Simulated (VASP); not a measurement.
# LaMnSi2 (Cmcm) in VASP: single point with PBEsol

Aim: the single point of LaMnSi2 with PBEsol.

Program: VASP 6.6.1. These are calculated values, not measurements. Logs are shortened: lines on timing, memory, paths and dates and some standing lists are left out, and cuts for length are marked.

## 1. The cell of the first run

It takes space group Cmcm (No. 63, orthorhombic). The conventional cell has a = 4.191 Å, b = 17.680 Å, c = 4.073 Å, α = 90.00°, β = 90.00°, γ = 90.00°. La (site symmetry m2m) has 11 Si at 3.11 to 3.73 Å and 4 Mn at 3.28 to 3.30 Å and 6 La at 4.07 to 4.24 Å within 4.3 Å. Mn (site symmetry m2m) has 4 Si at 2.33 to 2.42 Å and 4 Mn at 2.92 Å within 3.1 Å. Within 3.2 Å of Si (site symmetry m2m) lie 3 Si at 2.46 to 2.58 Å and 4 La at 3.11 Å. Si (site symmetry m2m) has 4 Mn at 2.33 to 2.42 Å and 1 Si at 2.46 Å within 3.1 Å.

## 2. Single point, PBEsol, collinear spin, ferromagnetic start

Input file INCAR:

```
SYSTEM = LaMnSi2
PREC = Accurate
ENCUT = 520
EDIFF = 1E-7
ISMEAR = -1
SIGMA = 0.05
LREAL = .FALSE.
LASPH = .TRUE.
NELM = 150
ALGO = Normal
ISIF = 2
LWAVE = .FALSE.
LCHARG = .FALSE.
ISPIN = 2
MAGMOM = 0 0 4.5 4.5 0 0 0 0
LORBIT = 11
LMAXMIX = 6
GGA = PS
NBANDS = 46
```

Input file KPOINTS:

```
regular mesh
0
G
  5 5 5
  0 0 0
```

Input file POSCAR:

```
LaMnSi2
1.0
    2.0955000000     -8.8400000000      0.0000000000
    2.0955000000      8.8400000000      0.0000000000
    0.0000000000      0.0000000000      4.0730000000
La Mn Si
2 2 4
Direct
    0.8948000000      0.1052000000      0.7500000000
    0.1052000000      0.8948000000      0.2500000000
    0.2522000000      0.7478000000      0.7500000000
    0.7478000000      0.2522000000      0.2500000000
    0.5450000000      0.4550000000      0.7500000000
    0.4550000000      0.5450000000      0.2500000000
    0.6840000000      0.3160000000      0.7500000000
    0.3160000000      0.6840000000      0.2500000000
```

Potentials or basis: VASP PAW PBE potentials, release 64 (La, Mn_pv, Si).

Launch:

```console
$ cat potpaw_PBE.64/La/POTCAR potpaw_PBE.64/Mn_pv/POTCAR potpaw_PBE.64/Si/POTCAR > POTCAR
$ mpirun -np 1 vasp_std > vasp.out
```

OUTCAR:

```text
SYSTEM = LaMnSi2
   PREC = Accurate
   ENCUT = 520
   EDIFF = 1E-7
   ISMEAR = -1
   LREAL = .FALSE.
   LASPH = .TRUE.
   NELM = 150
   ISIF = 2
   ISPIN = 2
   LORBIT = 11
   GGA = PS

 ion  position               nearest neighbor table
   1  0.895  0.105  0.750-   6 3.11   6 3.11   6 3.11   6 3.11   8 3.24   8 3.24   8 3.24   8 3.24
                             3 3.28   3 3.28   4 3.30   4 3.30   5 3.38   5 3.38
   2  0.105  0.895  0.250-   5 3.11   5 3.11   5 3.11   5 3.11   7 3.24   7 3.24   7 3.24   7 3.24
                             4 3.28   4 3.28   3 3.30   3 3.30   6 3.38   6 3.38
   3  0.252  0.748  0.750-   8 2.33   8 2.33   7 2.42   7 2.42   4 2.92   4 2.92   4 2.92   4 2.92
                             1 3.28   1 3.28   2 3.30   2 3.30
   4  0.748  0.252  0.250-   7 2.33   7 2.33   8 2.42   8 2.42   3 2.92   3 2.92   3 2.92   3 2.92
                             2 3.28   2 3.28   1 3.30   1 3.30
   5  0.545  0.455  0.750-   7 2.46   6 2.58   6 2.58   2 3.11   2 3.11   2 3.11   2 3.11   1 3.38
                             1 3.38
   6  0.455  0.545  0.250-   8 2.46   5 2.58   5 2.58   1 3.11   1 3.11   1 3.11   1 3.11   2 3.38
                             2 3.38
   7  0.684  0.316  0.750-   4 2.33   4 2.33   3 2.42   3 2.42   5 2.46   2 3.24   2 3.24   2 3.24
                             2 3.24
   8  0.316  0.684  0.250-   3 2.33   3 2.33   4 2.42   4 2.42   6 2.46   1 3.24   1 3.24   1 3.24
                             1 3.24

  LATTYP: Found a base centered orthorhombic cell.
 ALAT       =     4.1910000000
 B/A-ratio  =     4.2185635886
 C/A-ratio  =     0.9718444285

  Lattice vectors:

 A1 = (   2.0955000000,  -8.8400000000,   0.0000000000)
 A2 = (   2.0955000000,   8.8400000000,   0.0000000000)
 A3 = (   0.0000000000,   0.0000000000,   4.0730000000)

Analysis of symmetry for initial positions (statically):
=====================================================================
 Subroutine PRICEL returns:
 Original cell was already a primitive cell.

 Routine SETGRP: Setting up the symmetry group for a
 base centered orthorhombic supercell.

 Subroutine GETGRP returns: Found  8 space group operations
 (whereof  4 operations were pure point group operations)
 out of a pool of  8 trial point group operations.

The static configuration has the point symmetry C_2h.
 The point group associated with its full space group is D_2h.

Analysis of symmetry for dynamics (positions and initial velocities):
=====================================================================
 Subroutine PRICEL returns:
[... 181 lines left out ...]
  free energy    TOTEN  =       -57.89675771 eV

  energy without entropy =      -57.86394191  energy(sigma->0) =      -57.88034981

 E-fermi :   8.6654     XC(G=0): -11.0188

 val. band max:        8.6645333721   @ k =   0.4000   0.0000   0.0000
 cond. band min:       8.6720190759   @ k =  -0.2000   0.2000   0.0000
 fundamental gap:      0.0074857039
 Fermi energy:         8.6653932482

 spin component 1

 k-point     1 :       0.0000    0.0000    0.0000
  band No.  band energies     occupation
      1     -39.9292      1.00000
      2     -39.8713      1.00000
      3     -39.8580      1.00000
      4     -39.8044      1.00000
      5     -39.7121      1.00000
      6     -39.6967      1.00000
[... 1117 lines left out ...]
     43      11.2685      0.00000
     44      11.3842      0.00000

 [... further k-points ...]

 spin component 2

 k-point     1 :       0.0000    0.0000    0.0000
  band No.  band energies     occupation
      1     -38.0749      1.00000
      2     -38.0309      1.00000
      3     -38.0014      1.00000
      4     -37.9521      1.00000
      5     -37.8134      1.00000
      6     -37.7961      1.00000
[... 1117 lines left out ...]
     43      11.3520      0.00000
     44      11.4422      0.00000

 [... further k-points ...]

 [bands above 44 left out]

------------------------ aborting loop because EDIFF is reached ----------------------------------------

  FORCE on cell =-STRESS in cart. coord.  units (eV):
  Direction    XX          YY          ZZ          XY          YZ          ZX
  --------------------------------------------------------------------------------------
  -------------------------------------------------------------------------------------
  Total       -4.8547270     -3.3936381     -4.0307433      0.0000000     -0.0000000      0.0000000
  in kB      -51.5455362    -36.0322823    -42.7968089      0.0000000     -0.0000000      0.0000000
  external PRESSURE =     -43.4582091 kB  Pullay stress =       0.0000000 kB

 VOLUME and BASIS-vectors are now :
 -----------------------------------------------------------------------------
  energy-cutoff  :      520.00
  volume of cell :      150.90
      direct lattice vectors                 reciprocal lattice vectors
     2.095500000 -8.840000000  0.000000000     0.238606538 -0.056561086  0.000000000
     2.095500000  8.840000000  0.000000000     0.238606538  0.056561086  0.000000000
     0.000000000  0.000000000  4.073000000     0.000000000  0.000000000  0.245519273

 POSITION                                       TOTAL-FORCE (eV/Angst)
 -----------------------------------------------------------------------------------
      2.09550     -6.98006      3.05475         0.000000     -0.196105     -0.000000
      2.09550      6.98006      1.01825         0.000000      0.196105     -0.000000
      2.09550      4.38110      3.05475         0.000000      0.481721     -0.000000
      2.09550     -4.38110      1.01825         0.000000     -0.481721      0.000000
      2.09550     -0.79560      3.05475         0.000000      1.456964     -0.000000
      2.09550      0.79560      1.01825         0.000000     -1.456964     -0.000000
      2.09550     -3.25312      3.05475         0.000000     -0.038053      0.000000
      2.09550      3.25312      1.01825         0.000000      0.038053     -0.000000
 -----------------------------------------------------------------------------------
    total drift:                               -0.000000     -0.000000      0.000000

  FREE ENERGIE OF THE ION-ELECTRON SYSTEM (eV)
  ---------------------------------------------------
  free  energy   TOTEN  =       -57.8967577131 eV

  energy  without entropy=      -57.8639419138  energy(sigma->0) =      -57.88034981

 total charge

# of ion       s       p       d       f       tot
--------------------------------------------------
    1        2.033   5.628   0.793   0.132   8.586
    2        2.033   5.628   0.793   0.132   8.586
    3        0.328   6.312   5.155   0.000  11.795
    4        0.328   6.312   5.155   0.000  11.795
    5        0.771   0.862   0.000   0.000   1.633
    6        0.771   0.862   0.000   0.000   1.633
    7        0.766   0.915   0.000   0.000   1.681
    8        0.766   0.915   0.000   0.000   1.681
--------------------------------------------------
tot          7.799  27.433  11.895   0.263  47.391

 magnetization (x)

# of ion       s       p       d       f       tot
--------------------------------------------------
    1       -0.002   0.002   0.000  -0.004  -0.004
    2       -0.002   0.002   0.000  -0.004  -0.004
    3        0.008   0.015   1.776   0.000   1.800
    4        0.008   0.015   1.776   0.000   1.800
    5       -0.005   0.004   0.000   0.000  -0.001
    6       -0.005   0.004   0.000   0.000  -0.001
    7       -0.014  -0.058   0.000   0.000  -0.072
    8       -0.014  -0.058   0.000   0.000  -0.072
--------------------------------------------------
tot         -0.025  -0.075   3.553  -0.008   3.446
```

stdout:

```text
POSCAR found type information on POSCAR LaMnSi
 POSCAR found :  3 types and       8 ions
 scaLAPACK will be used
 -----------------------------------------------------------------------------
|                                                                             |
|                                                                             |
|     You enforced a specific xc type in the INCAR file but a different       |
|     I HOPE YOU KNOW WHAT YOU ARE DOING!                                     |
|                                                                             |
 -----------------------------------------------------------------------------

 LDA part: xc-table for (Slater+PW92), standard interpolation
 POSCAR, INCAR and KPOINTS ok, starting setup
 FFT: planning ... GRIDC
 FFT: planning ... GRID_SOFT
 FFT: planning ... GRID
 WAVECAR not read
 entering main loop
```

It took 20 min on 1 thread of Intel Xeon Platinum 8259CL at 2.50GHz (Skylake/Cascade Lake), shared host; peak memory 0.68 GiB.

What came out:

```yaml
Free_energy: -57.8968 eV
Pressure: -4.3 GPa
Largest_force: 1.457 eV/Å
Net_moment: 3.51 μB per cell
Site_moments: La -0.00; Mn +1.80; Si -0.00, -0.07 (each value once) μB
Valence_electrons_inside_the_program's_atomic_spheres: La 8.59; Mn 11.79; Si 1.63, 1.68 (each value once)
```

Forces on the atoms (eV/Å):
```
La   0.000 -0.196  0.000
La   0.000  0.196  0.000
Mn   0.000  0.482  0.000
Mn   0.000 -0.482  0.000
Si   0.000  1.457  0.000
Si   0.000 -1.457  0.000
Si   0.000 -0.038  0.000
Si   0.000  0.038  0.000
```

Caveat: the cell stands under tension; the PAW data sets were made with another functional, which shifts forces and pressure a little; spin-orbit coupling is left out, which moves the levels of the heavy elements.
